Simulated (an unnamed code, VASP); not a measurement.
# BN (Qingsongite) in two plane-wave programs, part 2 of 2

Wanted: the spread between two codes on one cell, functional and k mesh. The cell is taken from a series of runs on this material, whose earlier steps may have relaxed, scaled, displaced or heated it; both programs get it as it stands.

VASP 6.6.1 and the unnamed code.

So far: Set-up; VASP: dielectric response, PBEsol.

## 3. The unnamed code: dielectric response, PBEsol

Level of this step: the unnamed code beside VASP: Kohn-Sham DFT, plane waves, PBEsol (unnamed code).

The unnamed code runs on its default PAW (the set named soft_2) files.

The same cell, functional and mesh now go to the unnamed code, which takes its cutoff from its data sets.

The input, input.yaml:

```yaml
crystal:
  lattice:
    - [0.0, 1.8075, 1.8075]
    - [1.8075, 0.0, 1.8075]
    - [1.8075, 1.8075, 0.0]
  atoms:
    - { symbol: B, position: [0.0, 0.0, 0.0] }
    - { symbol: "N", position: [0.25, 0.25, 0.25] }
kpoints:
  mp_grid: { grid: [9, 9, 9] }
scf:
  occupations: { method: fixed }
hamiltonian:
  xc: pbesol
  pseudopotentials: { kind: paw }
dielectric:
  field_mesh: kpoints
```

Started as:

```bash
$ dft run input.yaml --threads 4 --pin off --max-ram 8192MiB --backend cpu --events-out ev --progress --plain --runs-dir out
```

Numbers of over 12 decimals in the logs are rounded to 6 here.

What it wrote:

```text
Engine: dft, aarch64-unknown-linux-gnu
Pseudopotentials: kind: paw
Pseudopotential: B, paw, valence charge 3, recommended cutoff 420 eV (normal), B.paw
Pseudopotential: N, paw, valence charge 5, recommended cutoff 420 eV (normal), N.paw
Functional definition: PBEsol
  exchange = pbesol_x
  correlation = pbesol_c
Crystal: 2 atoms, lattice volume = 11.810 Å³
Basis set: ecut = 420 eV, 259 PW (Γ), exchange–correlation on 36×36×36 points (8 copies of the dense FFT grid, shifted against one another)
Bands: 8, of which v1, the nominal top of the filled ones, is band 4 counted from 1 (3 counted from 0)
Symmetry: 24 space group operations
k-points: 125 of 729 (irreducible under 4 space group operations, time reversal used)
Non-local potential: B, projectors of the file, l = 0: 2, l = 1: 2, l = 2: 1
Non-local potential: N, projectors of the file, l = 0: 2, l = 1: 2, l = 2: 1
PAW form: soft (Blöchl's): semilocal exchange-correlation on the pseudo side does not see the compensation charge
PAW frozen core: B, regenerated for the run's functional, and the local potential with it (the file was generated under x = pbe(κ = 0.804, μ = 0.219515), c = pbe(β = 0.066725))
PAW frozen core: N, regenerated for the run's functional, and the local potential with it (the file was generated under x = pbe(κ = 0.804, μ = 0.219515), c = pbe(β = 0.066725))
PAW one-centre angular grid: B, 110 points (default); XC on 64 Gauss nodes
PAW one-centre angular grid: N, 110 points (default); XC on 64 Gauss nodes
Initial density: superposition of atomic densities (neutral atoms: chi_scale 0, normalization atom), corrected by the library's trained network
Initial wavefunctions: pseudopotential atomic-orbital guess
Functional: x = pbesol(κ = 0.804, μ = 0.123457), c = pbesol(β = 0.046)
SCF iter   1: F=—  HF=-533.838094 eV  |F-HF|=—  |Δ(HF+E_count)|=         —  Δρ=8.91e-3  dr2=7.20e-3  ethr=1.77e-3  ⟨swp⟩=3.8  Hψ=5638  notcnv=0  defer=205
preconditioner: auto → none  [insulator: Δε(μ)=4.367 eV  Ē_g=19.922 eV  n_scr=0 (ndim 8)  ℏωp=30.6 eV  f_vac=0.000  ε∞_Penn≈3.4]
SCF iter   2: F=—  HF=-533.835893 eV  |F-HF|=—  |Δ(HF+E_count)|=   2.20e-3  Δρ=2.53e-3  dr2=5.83e-4  ethr=9.00e-5  ⟨swp⟩=2.3  Hψ=2371  notcnv=0  defer=239
SCF iter   3: F=—  HF=-533.835722 eV  |F-HF|=—  |Δ(HF+E_count)|=   1.71e-4  Δρ=8.38e-4  dr2=5.99e-5  ethr=7.29e-6  ⟨swp⟩=3.0  Hψ=1713  notcnv=0  defer=239
SCF iter   4: F=—  HF=-533.835709 eV  |F-HF|=—  |Δ(HF+E_count)|=   1.35e-5  Δρ=1.53e-4  dr2=1.52e-6  ethr=7.49e-7  ⟨swp⟩=2.0  Hψ=1500  notcnv=0  defer=9
SCF iter   5: F=—  HF=-533.835709 eV  |F-HF|=—  |Δ(HF+E_count)|=   6.63e-7  Δρ=9.88e-6  dr2=4.92e-9  ethr=1.90e-8  ⟨swp⟩=2.0  Hψ=1490  notcnv=0
SCF iter   6: F=—  HF=-533.835709 eV  |F-HF|=—  |Δ(HF+E_count)|=   1.36e-7  Δρ=6.72e-7  dr2=1.36e-11  ethr=1.25e-12  ⟨swp⟩=1.4  Hψ=3580  notcnv=0
SCF iter   7: F=-533.835709 eV  HF=-533.835709 eV  |F-HF|=0.00e0  |Δ(HF+E_count)|=  2.05e-11  Δρ=1.45e-8  dr2=7.78e-15  ethr=1.00e-12  ⟨swp⟩=1.0  Hψ=2510  notcnv=0
SCF 1 converged in 7 iterations: F = -533.835709 eV  dr2 = 7.78e-15
  greatest PAW one-centre occupation: 0.784 electrons in one spin orbital (limit 2), on the N atom at site 1 (counted from 0), in its partial waves of l = 0
NSCF: frozen V_eff on 6 k-points
DFPT response loops at Γ: preconditioner auto → none (the input reference at scf.mixing.eps_inf says where Resta's filter doesn't serve); β = 0.50; Broyden in place of MSR1
SCF converged after 7 iterations
Free energy (F): -533.835709 eV
Harris-Foulkes:  -533.835709 eV  (|F-HF|=0.00e0)
Internal energy: -533.835709 eV  (E = F + TS)
E sigma→0 (E₀):  -533.835709 eV
Fermi energy:    11.134179 eV
--- Per-component energies (eV) ---
  E_band       = 25.910631
  E_kinetic    = 184.959531
  E_local      = -174.380005  (includes V_loc(G=0)·N_el)
  E_nonlocal   = 56.701189
  E_hartree    = 48.432873
  E_xc         = -92.666255
  E_vxc        = -115.683538  (∫ρ·V_xc dr)
  E_paw        = -198.541304  (= ΣΔE_a)
  E_vpaw       = -22.552394  (= ΣTr[D̂ρ^β])
  E_aug_tail   = 0.000100  (compensation charges beyond the density's cutoff)
  E_ewald      = -358.384650
  E_core_change = 0.042810  (= ΣΔE_core)
  E_smearing   = -0.000000  (= −TS)
  E_closure    = 0.000000  (closes the sum)
  Σ components = -533.835709   (vs F -533.835709, Δ=0.00e0)
--- Band table (eV; the first three rows and the last of 125) ---
  k-point 0: bands = ["-9.1180", "11.1342", "11.1342", "11.1342", "19.9043", "19.9043", "19.9043", "21.3752"]
  k-point 1: bands = ["-8.8163", "9.5954", "10.8248", "10.8248", "20.2010", "20.3698", "20.3698", "22.3593"]
  k-point 2: bands = ["-7.9327", "6.4592", "10.1676", "10.1676", "20.6065", "21.2454", "21.2454", "24.2010"]
  k-point 124: bands = ["-4.6052", "3.0627", "4.9337", "7.7837", "20.7293", "22.4862", "25.2084", "26.6653"]
--- Dielectric response (ions clamped): 1 representative field direction + reference, on 125 of 729 k-points (Σ response iterations 6) ---
  k mesh reduced under 4 symmetry operations, with k and −k counted as one. Each operation leaves every solved perturbation unchanged. A smaller set is not considered because the run solves the response to a homogeneous field
  ε∞ (high-frequency dielectric tensor):
        4.635670     0.000000     0.000000
       -0.000000     4.635670     0.000000
        0.000000     0.000000     4.635670
  Born effective charges Z* (e; rows j = field, columns β = displacement):
    site 0:
         1.90604   -0.00000    0.00000
         0.00000    1.90604    0.00000
         0.00000   -0.00000    1.90604
    site 1:
        -1.90604    0.00000   -0.00000
        -0.00000   -1.90604   -0.00000
        -0.00000    0.00000   -1.90604
  Z* charge neutrality: 5.593e-6 e pre-enforcement
  k-mesh period / interband length: 23.0 Å / 1.27 Å = 18.09 at k = (0.0000, 0.4444, 0.4444), direct gap 9.286 eV — 14 or more, which is no proof of convergence
```

Run time: 2.7 s. Hardware: 4 threads of Arm Neoverse N1, shared host; peak memory 0.28 GiB.

## 4. Side by side

Known differences besides the potentials themselves: fixed occupations in the unnamed code, narrow Gaussian smearing in VASP; the cutoff is 420 eV in the unnamed code and 520 eV in VASP; the unnamed code makes its cores anew for this functional, VASP keeps those of its PBE data sets. Total energies have different zeros and are not compared.

The two programs side by side:

```tsv
quantity	unnamed code	VASP	difference
ε∞ xx	4.64	4.64	-0.18 %
ε∞ yy	4.64	4.64	-0.18 %
ε∞ zz	4.64	4.64	-0.18 %
```

## 5. What came out

```yaml
difference_in_eps_infinity_xx_dielectric_response_pbesol: -0.18 %
```

The difference in ε∞ xx is -0.18 % (dielectric response, PBEsol), within the 5 % picked in this series as the mark of a large difference. Such differences can come from data sets, numerical settings and the points named under the comparisons, not from the functional's error against experiment.

[Lines on the potential files, build, host, timing and source positions are cut from VASP's logs without a mark.]

[Logs are printed without paths, hosts, clocks, repeated set-up lines and the standing remarks that a program may print on its own settings, such as how far it seeks lower states.]

[Hosts, paths, dates, database ids (printed as entryN), source tags and the programs' standing remarks are cut or masked in the printed files.]

[VASP runs that did not converge can be left out without a line of their own.]
